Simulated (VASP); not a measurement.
# ZnNi (P4/mmm) in VASP: single point with r2SCAN

Aim: the single point of ZnNi with r2SCAN.

All numbers are computed with VASP 6.6.1; they aren't measurements. Logs are shortened: lines on timing, memory, paths and dates and some standing lists are left out, and cuts for length are marked.

## Step 1: The cell of the first run

It takes space group P4/mmm (No. 123, tetragonal). The conventional cell has a = 2.754 Å, b = 2.754 Å, c = 3.214 Å, α = 90.00°, β = 90.00°, γ = 90.00°. Zn (site symmetry 4/mmm) has 8 Ni at 2.52 Å and 6 Zn at 2.75 to 3.21 Å within 3.3 Å. Ni (site symmetry 4/mmm) has 8 Zn at 2.52 Å and 6 Ni at 2.75 to 3.21 Å within 3.3 Å.

## Step 2: Single point, r2SCAN

The input, POSCAR:

```
ZnNi
1.0
    2.7541809127      0.0000000000      0.0000000000
    0.0000000000      2.7541809127      0.0000000000
    0.0000000000      0.0000000000      3.2140000000
Zn Ni
1 1
Direct
    0.5000000000      0.5000000000      0.5000000000
    0.0000000000      0.0000000000      0.0000000000
```

The input, INCAR.step1:

```
ALGO     = Normal         # electronic algorithm
EDIFF    = 1E-4           # SCF threshold, eV
ENCUT    = 520            # plane-wave cutoff, eV
GGA      = PE             # functional
ISMEAR   = 0              # smearing method
LASPH    = T              # aspherical terms in the spheres
LCHARG   = F              # write CHGCAR
LREAL    = F              # projectors in reciprocal space
LWAVE    = T              # write WAVECAR
NBANDS   = 18             # bands
NELM     = 60             # most SCF steps
PREC     = Accurate       # precision mode
SIGMA    = 0.15           # smearing width, eV
```

The input, INCAR.step2:

```
ALGO     = Normal         # electronic algorithm
EDIFF    = 1E-6           # SCF threshold, eV
ENCUT    = 520            # plane-wave cutoff, eV
ISIF     = 2              # what is computed and relaxed
ISMEAR   = 0              # smearing method
ISTART   = 1            
LASPH    = T              # aspherical terms in the spheres
LCHARG   = T              # write CHGCAR
LELF     = T              # ELF
LMIXTAU  = T            
LREAL    = F              # projectors in reciprocal space
LVHAR    = T            
LWAVE    = F              # write WAVECAR
METAGGA  = R2SCAN         # meta-GGA
NBANDS   = 18             # bands
NELM     = 60             # most SCF steps
PREC     = Accurate       # precision mode
SIGMA    = 0.15           # smearing width, eV
```

The input, KPOINTS:

```
k-points
0
Gamma
  20 20 16
```

Potentials or basis: VASP PAW PBE potentials, release 64 (Zn, Ni).

The run is started by

```console
> cat potpaw_PBE.64/Zn/POTCAR potpaw_PBE.64/Ni/POTCAR > POTCAR
> cp INCAR.step1 INCAR
> mpirun -np 1 vasp_std > vasp.out
> cp INCAR.step2 INCAR
> mpirun -np 1 vasp_std > vasp.out
```

OUTCAR:

```text
EDIFF = 1E-6
   ENCUT = 520
   ISIF = 2
   ISMEAR = 0
   ISTART = 1
   LASPH = T
   LREAL = F
   METAGGA = R2SCAN
   NELM = 60
   PREC = Accurate

 ion  position               nearest neighbor table
   1  0.500  0.500  0.500-   2 2.52   2 2.52   2 2.52   2 2.52   2 2.52   2 2.52   2 2.52   2 2.52

   2  0.000  0.000  0.000-   1 2.52   1 2.52   1 2.52   1 2.52   1 2.52   1 2.52   1 2.52   1 2.52

  LATTYP: Found a simple tetragonal cell.
 ALAT       =     2.7541809127
 C/A-ratio  =     1.1669531167

  Lattice vectors:

 A1 = (   2.7541809127,   0.0000000000,   0.0000000000)
 A2 = (   0.0000000000,   2.7541809127,   0.0000000000)
 A3 = (   0.0000000000,   0.0000000000,   3.2140000000)

Analysis of symmetry for initial positions (statically):
=====================================================================
 Subroutine PRICEL returns:
 Original cell was already a primitive cell.

 Routine SETGRP: Setting up the symmetry group for a
 simple tetragonal supercell.

 Subroutine GETGRP returns: Found 16 space group operations
 (whereof 16 operations were pure point group operations)
 out of a pool of 16 trial point group operations.

The static configuration has the point symmetry D_4h.

Analysis of symmetry for dynamics (positions and initial velocities):
=====================================================================
 Subroutine PRICEL returns:
 Original cell was already a primitive cell.

 Routine SETGRP: Setting up the symmetry group for a
 simple tetragonal supercell.

 Subroutine GETGRP returns: Found 16 space group operations
 (whereof 16 operations were pure point group operations)
 out of a pool of 16 trial point group operations.

The dynamic configuration has the point symmetry D_4h.

 Subroutine INISYM returns: Found 16 space group operations
 (whereof 16 operations are pure point group operations),
 and found     1 'primitive' translations

----------------------------------------------------------------------------------------

                                     Primitive cell

  volume of cell :      24.3798

  direct lattice vectors                    reciprocal lattice vectors
     2.754180913  0.000000000  0.000000000     0.363084355  0.000000000  0.000000000
     0.000000000  2.754180913  0.000000000     0.000000000  0.363084355  0.000000000
     0.000000000  0.000000000  3.214000000     0.000000000  0.000000000  0.311138768

  length of vectors
     2.754180913  2.754180913  3.214000000     0.363084355  0.363084355  0.311138768

  position of ions in fractional coordinates (direct lattice)
     0.500000000  0.500000000  0.500000000
     0.000000000  0.000000000  0.000000000

  ion indices of the primitive-cell ions
   primitive index   ion index
                 1           1
                 2           2

----------------------------------------------------------------------------------------

 KPOINTS: k-points

Automatic generation of k-mesh.
 Grid dimensions read from file:
 generate k-points for:   20   20   16

 Generating k-lattice:

  Cartesian coordinates                     Fractional coordinates (reciprocal lattice)
     0.018154218  0.000000000  0.000000000     0.050000000  0.000000000  0.000000000
     0.000000000  0.018154218  0.000000000     0.000000000  0.050000000  0.000000000
     0.000000000  0.000000000  0.019446173     0.000000000  0.000000000  0.062500000

  Length of vectors
     0.018154218  0.018154218  0.019446173

  Shift w.r.t. Gamma in fractional coordinates (k-lattice)
     0.000000000  0.000000000  0.000000000

 Subroutine IBZKPT returns following result:
 ===========================================

 Found    594 irreducible k-points:

 Following reciprocal coordinates:
            Coordinates               Weight
  0.000000  0.000000  0.000000      1.000000
  0.050000  0.000000  0.000000      4.000000
  0.100000  0.000000  0.000000      4.000000
  0.150000  0.000000  0.000000      4.000000
  0.200000  0.000000  0.000000      4.000000
  0.250000  0.000000  0.000000      4.000000
[... 16 lines left out ...]
  0.150000  0.100000  0.000000      8.000000
  0.200000  0.100000  0.000000      8.000000
 [... further k-points ...]
   k-points           NKPTS =    594   k-points in BZ     NKDIM =    594   number of bands    NBANDS=     18
   number of dos      NEDOS =    301   number of ions     NIONS =      2
   total plane-waves  NPLWV =   9600
   dimension x,y,z NGX =    20 NGY =   20 NGZ =   24
   dimension x,y,z NGXF=    40 NGYF=   40 NGZF=   48
   ions per type =               1   1
   NGX,Y,Z   is equivalent  to a cutoff of  12.07, 12.07, 12.41 a.u.
   NGXF,Y,Z  is equivalent  to a cutoff of  24.14, 24.14, 24.83 a.u.
 SYSTEM =  unknown system
   PREC   = accura    normal or accurate (medium, high low for compatibility)
   ISTART =      1    job   : 0-new  1-cont  2-samecut
   ICHARG =      0    charge: 1-file 2-atom 10-const
   ISPIN  =      1    spin polarized calculation?
   LNONCOLLINEAR =      F non collinear calculations
   LSORBIT =      F    spin-orbit coupling
   LASPH  =      T    aspherical Exc in radial PAW
   ENCUT  =  520.0 eV  38.22 Ry    6.18 a.u.   5.12  5.12  5.98*2*pi/ulx,y,z
   NELM   =     60;   NELMIN=  2; NELMDL=  0     # of ELM steps
   EDIFF  = 0.1E-05   stopping-criterion for ELM
   LREAL  =      F    real-space projection
   EDIFFG = 0.1E-04   stopping-criterion for IOM
   NSW    =      0    number of steps for IOM
   IBRION =     -1    ionic relax: 0-MD 1-quasi-New 2-CG
   NFREE  =      0    steps in history (QN), initial steepest desc. (CG)
   ISIF   =      2    stress and relaxation
   ISYM   =      2    0-nonsym 1-usesym 2-fastsym
   POTIM  = 0.5000    time-step for ionic-motion
   TEBEG  =    0.0;   TEEND  =   0.0 temperature during run
   PSTRESS=    0.0 pullay stress
   NELECT =      22.0000    total number of electrons
   NUPDOWN=      -1.0000    fix difference up-down
   EMIN   =  10.00;   EMAX   =-10.00  energy-range for DOS
   EFERMI =   0.00;   METHOD = LEGACY
   ISMEAR =     0;   SIGMA  =   0.15  broadening in eV -4-tet -1-fermi 0-gaus
   EFERMI_NEDOS =   21; number of points for ismear=-14 and -15
   IALGO  =     38    algorithm
   IMIX   =      4    mixing-type and parameters
     AMIX     =   0.40;   BMIX     =  1.00
     AMIX_MAG =   1.60;   BMIX_MAG =  1.00
  volume/ion in A,a.u.               =      12.19        82.26
  Fermi-wavevector in a.u.,A,eV,Ry     =   1.581996  2.989539 34.051467  2.502712
  Thomas-Fermi vector in A             =   2.681987
   LORBIT       =      0    0 simple, 1 ext, 2 COOP (PROOUT), +10 PAW based schemes
   METAGGA = R2SCAN    functional components
   LHFCALC =     F    Hartree Fock is set to
   AEXX    =    0.0000 exact exchange contribution
   IVDW    =     0    specifies the selected vdW correction
   LEPSILON=     F    determine dielectric tensor
   LRPA    =     F    only Hartree local field effects (RPA)
 non-spin polarized calculation
 Gauss-broadening in eV      SIGMA  =   0.15
  energy-cutoff  :      520.00
  volume of cell :       24.38
 maximum number of plane-waves:       672
   NGX = 11   NGY = 11   NGZ = 11

 number of electron      21.9999995 magnetization

 Free energy of the ion-electron system (eV)
  ---------------------------------------------------
  ext. energy  EPLUGINS =         0.00000000
  ---------------------------------------------------
  free energy    TOTEN  =       -21.33840518 eV

  energy without entropy =      -21.33210212  energy(sigma->0) =      -21.33525365

 E-fermi :   5.7760     XC(G=0): -13.8013

 val. band max:        5.7720083013   @ k =   0.5000   0.1000   0.3750
 cond. band min:       5.7767325153   @ k =   0.3000   0.2500   0.5000
 fundamental gap:      0.0047242140
 Fermi energy:         5.7760055319

 k-point     1 :       0.0000    0.0000    0.0000
  band No.  band energies     occupation
      1      -4.5834      2.00000
      2      -2.1277      2.00000
      3      -2.0411      2.00000
      4      -1.2826      2.00000
      5      -1.2826      2.00000
      6      -1.1319      2.00000
[... 10 lines left out ...]
     17      22.6800      0.00000
     18      29.4061      0.00000

 k-point     2 :       0.0500    0.0000    0.0000
  band No.  band energies     occupation
      1      -4.5287      2.00000
      2      -2.1169      2.00000
      3      -2.0312      2.00000
      4      -1.2916      2.00000
      5      -1.2800      2.00000
      6      -1.1387      2.00000
[... 10 lines left out ...]
     17      23.0453      0.00000
     18      29.1507      0.00000

 k-point     3 :       0.1000    0.0000    0.0000
  band No.  band energies     occupation
      1      -4.3658      2.00000
      2      -2.0866      2.00000
      3      -2.0002      2.00000
      4      -1.3175      2.00000
      5      -1.2725      2.00000
      6      -1.1585      2.00000
[... 10 lines left out ...]
     17      24.2195      0.00000
     18      28.2133      0.00000

 k-point     4 :       0.1500    0.0000    0.0000
  band No.  band energies     occupation
      1      -4.0980      2.00000
      2      -2.0427      2.00000
      3      -1.9457      2.00000
      4      -1.3577      2.00000
      5      -1.2608      2.00000
      6      -1.1892      2.00000
[... 10 lines left out ...]
     17      26.0073      0.00000
     18      26.8231      0.00000

 k-point     5 :       0.2000    0.0000    0.0000
  band No.  band energies     occupation
      1      -3.7332      2.00000
      2      -1.9909      2.00000
      3      -1.8648      2.00000
      4      -1.4077      2.00000
      5      -1.2460      2.00000
      6      -1.2276      2.00000
[... 10 lines left out ...]
     17      25.3240      0.00000
     18      26.0906      0.00000

 k-point     6 :       0.2500    0.0000    0.0000
  band No.  band energies     occupation
      1      -3.2883      2.00000
      2      -1.9338      2.00000
      3      -1.7523      2.00000
      4      -1.4626      2.00000
      5      -1.2699      2.00000
      6      -1.2296      2.00000
[... 10 lines left out ...]
     17      23.8305      0.00000
     18      24.7196      0.00000

 k-point     7 :       0.3000    0.0000    0.0000
  band No.  band energies     occupation
      1      -2.8058      2.00000
      2      -1.8722      2.00000
      3      -1.5830      2.00000
      4      -1.5167      2.00000
      5      -1.3117      2.00000
      6      -1.2130      2.00000
[... 10 lines left out ...]
     17      22.3772      0.00000
     18      23.4825      0.00000

 k-point     8 :       0.3500    0.0000    0.0000
  band No.  band energies     occupation
      1      -2.3883      2.00000
      2      -1.8081      2.00000
      3      -1.5650      2.00000
      4      -1.3492      2.00000
      5      -1.2744      2.00000
      6      -1.1980      2.00000
[... 10 lines left out ...]
     17      22.0550      0.00000
     18      22.7935      0.00000
[... 229 lines left out ...]
     17      21.2047      0.00000
     18      23.6273      0.00000

 k-point    20 :       0.4500    0.0500    0.0000
  band No.  band energies     occupation
      1      -2.0134      2.00000
      2      -1.7092      2.00000
      3      -1.6295      2.00000
      4      -1.4401      2.00000
      5      -1.1940      2.00000
      6       0.0103      2.00000
[... 10 lines left out ...]
     17      20.4281      0.00000
     18      22.4690      0.00000

 k-point    21 :       0.5000    0.0500    0.0000
  band No.  band energies     occupation
      1      -1.9857      2.00000
      2      -1.6954      2.00000
      3      -1.6379      2.00000
      4      -1.4458      2.00000
      5      -1.1916      2.00000
      6       0.4684      2.00000
[... 10 lines left out ...]
     17      20.8156      0.00000
     18      21.6948      0.00000

 k-point    22 :       0.1000    0.1000    0.0000
  band No.  band energies     occupation
      1      -4.1503      2.00000
      2      -2.0402      2.00000
      3      -1.9675      2.00000
      4      -1.3235      2.00000
      5      -1.2958      2.00000
      6      -1.1853      2.00000
[... 10 lines left out ...]
     17      24.9599      0.00000
     18      28.2024      0.00000

 k-point    23 :       0.1500    0.1000    0.0000
  band No.  band energies     occupation
      1      -3.8859      2.00000
      2      -1.9911      2.00000
      3      -1.9217      2.00000
      4      -1.3584      2.00000
      5      -1.2945      2.00000
      6      -1.2151      2.00000
[... 10 lines left out ...]
     17      26.3635      0.00000
     18      27.0403      0.00000

 k-point    24 :       0.2000    0.1000    0.0000
  band No.  band energies     occupation
      1      -3.5272      2.00000
      2      -1.9385      2.00000
      3      -1.8473      2.00000
      4      -1.4092      2.00000
      5      -1.2853      2.00000
      6      -1.2492      2.00000
[... 10 lines left out ...]
     17      25.5167      0.00000
     18      25.9772      0.00000

 [... further k-points ...]
[... 5 lines left out ...]
  --------------------------------------------------------------------------------------
  -------------------------------------------------------------------------------------
  Total       -1.1384953     -1.1384953     -1.0165466      0.0000000     -0.0000000      0.0000000
  in kB      -74.8188493    -74.8188493    -66.8047076      0.0000000     -0.0000000      0.0000000
  external PRESSURE =     -72.1474688 kB  Pullay stress =       0.0000000 kB

 VOLUME and BASIS-vectors are now :
 -----------------------------------------------------------------------------
  energy-cutoff  :      520.00
  volume of cell :       24.38
      direct lattice vectors                 reciprocal lattice vectors
     2.754180913  0.000000000  0.000000000     0.363084355  0.000000000  0.000000000
     0.000000000  2.754180913  0.000000000     0.000000000  0.363084355  0.000000000
     0.000000000  0.000000000  3.214000000     0.000000000  0.000000000  0.311138768

 POSITION                                       TOTAL-FORCE (eV/Angst)
 -----------------------------------------------------------------------------------
      1.37709      1.37709      1.60700         0.000000      0.000000      0.000000
      0.00000      0.00000      0.00000         0.000000      0.000000      0.000000
 -----------------------------------------------------------------------------------
    total drift:                               -0.000000      0.000000      0.000000

  FREE ENERGIE OF THE ION-ELECTRON SYSTEM (eV)
  ---------------------------------------------------
  free  energy   TOTEN  =       -21.3384051819 eV

  energy  without entropy=      -21.3321021183  energy(sigma->0) =      -21.33525365
```

Wall time 4.9 min (1 thread of Intel Xeon Platinum 8488C (Sapphire Rapids), shared host); peak memory 0.36 GiB.

What came out:

| Quantity | Value |
| --- | --- |
| Free energy | -21.3384 eV |
| Pressure | -7.2 GPa |
| Band gap on the k mesh | zero (bands 11 and 12 overlap by 6.28 eV) |

Caveat: the cell stands under tension; the PAW data sets were made with another functional, which shifts forces and pressure a little. Spin polarisation is off, so any magnetic state and its effect on volume and gap are missing.
